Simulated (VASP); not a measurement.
Q: What does PBE GGA, VASP's PBE PAW potentials (set 64) (VASP) give for Nb (bcc)?

A: 
The space group is Im-3m (229), the cell comes out as a = 3.305 Å, b = 3.305 Å, c = 3.305 Å, α = 90.00°, β = 90.00°, γ = 90.00° and the volume per atom comes out as 18.06 Å³/atom. The band gap (over mesh and band path) comes out as none (metal, semimetal or under 0.01 eV), the band gap with spin-orbit coupling is none (metallic) and the density is 8.54 g/cm³. The C11 comes out as 242 GPa, the C12 comes out as 129 GPa and the C44 is -8.3 GPa. The negative C44 is a numerical artefact (17×17×17 mesh, tetrahedron method): bcc Nb is mechanically stable, and its true C44 is positive.
Measured: a 3.294 Å at 0 K (computed value off by +0.3 %), as given by Daniel Mejia-Rodriguez et al., Physical Review B (2018), arXiv:1807.09216 [static lattice: zero-point anharmonic expansion removed]. Finite-difference elastic constants of metals are sensitive to mesh and smearing; shear constants can be off by tens of GPa.

The compound is Nb in the bcc structure. It was relaxed first. Symmetry was kept, so distortions that lower it aren't found.
